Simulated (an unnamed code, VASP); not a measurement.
# Cross-check of CrB between VASP and the unnamed code

Wanted: the spread between two codes on one cell, functional and k mesh.

Program: the unnamed code. Level of theory: plane waves, with VASP 6.6.1 beside it; single point at PBEsol. Results are calculated unless marked as measured.

### 1. The starting structure

Symmetry: P1, No. 1, triclinic system. The conventional cell has a = 2.932 Å, b = 2.969 Å, c = 4.200 Å, α = 110.70°, β = 90.00°, γ = 90.00°. Nearest to Cr lie 7 B at 2.07 to 2.33 Å. Nearest to Cr lie 7 B at 2.18 to 2.31 Å. Nearest to B lie 2 B at 1.77 to 1.83 Å and 7 Cr at 2.16 to 2.33 Å. B has 2 B at 1.77 to 1.83 Å and 7 Cr at 2.07 to 2.31 Å nearest. Farther neighbours are not listed.

### 2. VASP: single point, PBEsol

A single point gives forces, pressure and levels at one fixed geometry, so differences don't come from the geometry; what else differs is listed under the comparison.

Lines of VASP's logs that name or quote its potential files are left out.

Contents of INCAR:

```
SYSTEM = CrB
PREC = Accurate
ENCUT = 420
EDIFF = 1E-06
NELM = 100
ISMEAR = -1
SIGMA = 0.05
LREAL = .FALSE.
ALGO = Normal
GGA = PS
NBANDS = 21
ISPIN = 2
MAGMOM = 3 3 0 0
LASPH = .TRUE.
LMAXMIX = 4
LORBIT = 11
LWAVE = .FALSE.
LCHARG = .FALSE.
KPAR = 4
ISIF = 2
```

Contents of POSCAR:

```
CrB
1.0
    1.4845000000     -3.9290000000      0.0000000000
    1.4845000000      3.9290000000      0.0000000000
    0.0000000000      0.0000000000      2.9320000000
Cr B
2 2
Direct
    0.8444230000      0.1266050000      0.2430480000
    0.1581710000      0.8525320000      0.7502470000
    0.5569360000      0.4327550000      0.2501400000
    0.4410650000      0.5812210000      0.7621670000
```

Contents of KPOINTS:

```
Automatic mesh
0
Gamma
8 8 8
0 0 0
```

Potentials, in the order of the species: Cr and B (PBE family, release 64).

Started as:

```console
mpirun -np 4 vasp_std
```

Numbers of over 12 decimals in the logs are rounded to 6 here.

The log of the run:

```text
[banner, memory and clock lines left out]
running    4 mpi-ranks, on    1 nodes
 distrk:  each k-point on    1 cores,    4 groups
 distr:  one band on    1 cores,    1 groups

 POSCAR found type information on POSCAR CrB
 POSCAR found :  2 types and       4 ions
|                                                                             |
|               ----> ADVICE to this user running VASP <----                  |
|                                                                             |
|     You enforced a specific xc type in the INCAR file but a different       |
|     [... a line on the potential file left out ...]
|     I HOPE YOU KNOW WHAT YOU ARE DOING!                                     |
|                                                                             |

 LDA part: xc-table for (Slater+PW92), standard interpolation
 POSCAR, INCAR and KPOINTS ok, starting setup
 FFT: planning ... GRIDC
 FFT: planning ... GRID_SOFT
 FFT: planning ... GRID
 WAVECAR not read
 entering main loop
       N       E                     dE             d eps       ncg     rms          rms(c)
DAV:   1     0.714593961926E+02    0.71459E+02   -0.61116E+03 22384   0.807E+02
DAV:   2    -0.373054582519E+02   -0.10876E+03   -0.98184E+02 21975   0.195E+02
DAV:   3    -0.434255803975E+02   -0.61201E+01   -0.58274E+01 25910   0.546E+01
DAV:   4    -0.435544571652E+02   -0.12888E+00   -0.12824E+00 26322   0.782E+00
DAV:   5    -0.435563774400E+02   -0.19203E-02   -0.19197E-02 27206   0.884E-01    0.333E+01
DAV:   6    -0.385186421941E+02    0.50377E+01   -0.23829E+01 30904   0.883E+01    0.114E+01
DAV:   7    -0.387549351295E+02   -0.23629E+00   -0.14572E+01 29596   0.687E+01    0.162E+01
DAV:   8    -0.367334023494E+02    0.20215E+01   -0.79326E+00 31511   0.323E+01    0.469E+00
DAV:   9    -0.366032860960E+02    0.13012E+00   -0.15562E-01 31713   0.627E+00    0.195E+00
DAV:  10    -0.365808670912E+02    0.22419E-01   -0.25872E-02 34362   0.228E+00    0.113E+00
DAV:  11    -0.365776998060E+02    0.31673E-02   -0.51449E-03 33556   0.836E-01    0.235E-01
DAV:  12    -0.365778042150E+02   -0.10441E-03   -0.80678E-04 31774   0.211E-01    0.922E-02
DAV:  13    -0.365778246124E+02   -0.20397E-04   -0.68568E-05 30650   0.968E-02    0.197E-02
DAV:  14    -0.365778280113E+02   -0.33989E-05   -0.10027E-05 28182   0.256E-02    0.145E-02
DAV:  15    -0.365778292843E+02   -0.12729E-05   -0.20613E-06 15527   0.190E-02    0.548E-03
DAV:  16    -0.365778287476E+02    0.53663E-06   -0.85750E-07 12626   0.923E-03
   1 F= -.36577829E+02 E0= -.36565954E+02  d E =-.237496E-01  mag=     0.0002
```

From OUTCAR (step 2):

```text
ion  position               nearest neighbor table
   1  0.844  0.127  0.243-   4 2.07   4 2.15   3 2.16   4 2.18   3 2.20   4 2.25   3 2.33   2 2.60
                             2 2.62   2 2.66   2 2.69   2 2.72   2 2.75
   2  0.158  0.853  0.750-   4 2.18   3 2.18   3 2.18   3 2.23   3 2.23   4 2.29   4 2.31   1 2.60
                             1 2.62   1 2.66   1 2.69   1 2.72   1 2.75
   3  0.557  0.433  0.250-   4 1.77   4 1.83   1 2.16   2 2.18   2 2.18   1 2.20   2 2.23   2 2.23
                             1 2.33
   4  0.441  0.581  0.762-   3 1.77   3 1.83   1 2.07   1 2.15   1 2.18   2 2.18   1 2.25   2 2.29
                             2 2.31

  LATTYP: Found a base centered orthorhombic cell.
 ALAT       =     2.9690000000
 B/A-ratio  =     2.6466823846
 C/A-ratio  =     0.9875378915

 Subroutine GETGRP returns: Found  1 space group operations
 (whereof  1 operations were pure point group operations)

The static configuration has the point symmetry C_1 .

 Found    260 irreducible k-points:

   k-points           NKPTS =    260   k-points in BZ     NKDIM =    260   number of bands    NBANDS=     21

   dimension x,y,z NGX =    28 NGY =   28 NGZ =   20
   dimension x,y,z NGXF=    56 NGYF=   56 NGZF=   40

   ENCUT  =  420.0 eV  30.87 Ry    5.56 a.u.   7.02  7.02  4.90*2*pi/ulx,y,z

   NELECT =      18.0000    total number of electrons

 k-points in reciprocal lattice and weights: Automatic mesh
   0.00000000  0.00000000  0.00000000       0.002
   0.12500000 -0.00000000  0.00000000       0.004
  -0.00000000  0.12500000  0.00000000       0.004
   0.25000000 -0.00000000  0.00000000       0.004
  -0.00000000  0.25000000  0.00000000       0.004
   0.37500000  0.00000000  0.00000000       0.004
   0.00000000  0.37500000  0.00000000       0.004
   0.50000000 -0.00000000  0.00000000       0.002
  -0.00000000  0.50000000  0.00000000       0.002
[...]
-0.37500000  0.37500000  0.50000000       0.004
   0.50000000  0.50000000  0.50000000       0.002

 average (electrostatic) potential at core
       1 -40.7545       2 -40.6965       3 -24.3804       4 -24.3963

 E-fermi :   8.2691

 spin component 1
 k-point     1 :       0.0000    0.0000    0.0000
  band No.  band energies     occupation
    ...
      6       5.3127      1.00000
      7       6.5228      1.00000
      8       7.4880      1.00000
      9       7.7741      0.99995
     10       8.2542      0.57424
     11       8.6411      0.00059
     12       8.8754      0.00001
     13       9.3708      0.00000
     14      12.1074      0.00000
     15      13.0029      0.00000
    ...

 k-point     2 :       0.1250   -0.0000    0.0000
  band No.  band energies     occupation
    ...
      6       5.5214      1.00000
      7       6.9952      1.00000
      8       7.1018      1.00000
      9       7.3689      1.00000
     10       7.7113      0.99999
     11       8.6832      0.00025
     12       9.3590      0.00000
     13       9.9991      0.00000
     14      11.7921      0.00000
     15      12.4913      0.00000
    ...

 k-point     3 :      -0.0000    0.1250    0.0000
  band No.  band energies     occupation
    ...
      6       5.5306      1.00000
      7       6.8882      1.00000
      8       7.1117      1.00000
      9       7.5119      1.00000
     10       7.6598      0.99999
     11       8.7015      0.00018
     12       9.4736      0.00000
     13       9.9627      0.00000
     14      11.7683      0.00000
     15      12.4805      0.00000
    ...

 k-point     4 :       0.2500   -0.0000    0.0000
  band No.  band energies     occupation
    ...
      6       5.6746      1.00000
      7       6.7000      1.00000
      8       7.1698      1.00000
      9       7.3245      1.00000
     10       7.8022      0.99991
     11       8.2895      0.39966
     12       9.5073      0.00000
     13      10.6400      0.00000
     14      11.1988      0.00000
     15      12.0666      0.00000
    ...

 k-point     5 :      -0.0000    0.2500    0.0000
  band No.  band energies     occupation
    ...
      6       5.5263      1.00000
      7       6.6464      1.00000
      8       7.1245      1.00000
      9       7.3562      1.00000
     10       8.0341      0.99099
     11       8.3214      0.26003
     12       9.6027      0.00000
     13      10.5509      0.00000
     14      11.2279      0.00000
     15      12.1479      0.00000
    ...

 k-point     6 :       0.3750    0.0000    0.0000
  band No.  band energies     occupation
    ...
      6       5.6694      1.00000
      7       6.4231      1.00000
      8       6.8579      1.00000
      9       7.7201      0.99998
     10       7.8579      0.99973
     11       8.6502      0.00049
     12       9.2742      0.00000
     13       9.7163      0.00000
     14      11.7608      0.00000
     15      11.9610      0.00000
    ...

  Total       -3.2954029     -2.3083732     -2.6802045      0.2879579      0.0119823      0.1543393
  in kB     -154.3700031   -108.1335397   -125.5516193     13.4891129      0.5612981      7.2298767
  external PRESSURE =    -129.3517207 kB  Pullay stress =       0.0000000 kB

  energy-cutoff  :      420.00
  volume of cell :       34.20
      direct lattice vectors                 reciprocal lattice vectors
     1.484500000 -3.929000000  0.000000000     0.336813742 -0.127258844  0.000000000
     1.484500000  3.929000000  0.000000000     0.336813742  0.127258844  0.000000000
     0.000000000  0.000000000  2.932000000     0.000000000  0.000000000  0.341064120

 POSITION                                       TOTAL-FORCE (eV/Angst)
 -----------------------------------------------------------------------------------
      1.44149     -2.82031      0.71262         0.836165      0.431538      0.562649
      1.50039      2.72814      2.19972        -0.202469      1.206149      0.021026
      1.46920     -0.48791      0.73341         0.044784     -0.604049      0.195928
      1.51758      0.55067      2.23467        -0.678480     -1.033637     -0.779604
 -----------------------------------------------------------------------------------
    total drift:                               -0.000052      0.000257      0.000011

  FREE ENERGIE OF THE ION-ELECTRON SYSTEM (eV)
  ---------------------------------------------------
  free  energy   TOTEN  =       -36.5778287476 eV

  energy  without entropy=      -36.5540791366  energy(sigma->0) =      -36.56595394

 total charge
# of ion       s       p       d       tot
------------------------------------------
    1        0.484   0.820   4.607   5.910
    2        0.467   0.777   4.553   5.797
    3        0.690   1.245   0.000   1.936
    4        0.699   1.259   0.000   1.958
--------------------------------------------------
tot          2.341   4.100   9.160  15.601

 magnetization (x)
# of ion       s       p       d       tot
------------------------------------------
    1       -0.000  -0.000  -0.000  -0.000
    2        0.000   0.000   0.001   0.001
    3       -0.000  -0.000   0.000  -0.000
    4       -0.000  -0.000   0.000  -0.000
--------------------------------------------------
tot         -0.000  -0.000   0.000   0.000

[... 6 further parts left out ...]
```

The moments of the start collapse, so the state is non-magnetic; other starts or orders were not tried. The data set Cr keeps the semicore shell frozen, which is cheaper and a little less accurate.

(Continued in part 2 of 2.)

[Lines on the potential files, build, host, timing and source positions are cut from VASP's logs without a mark.]

[Logs are printed without paths, hosts, clocks, repeated set-up lines and the standing remarks that a program may print on its own settings, such as how far it seeks lower states.]

[Hosts, paths, dates, database ids (printed as entryN), source tags and the programs' standing remarks are cut or masked in the printed files.]
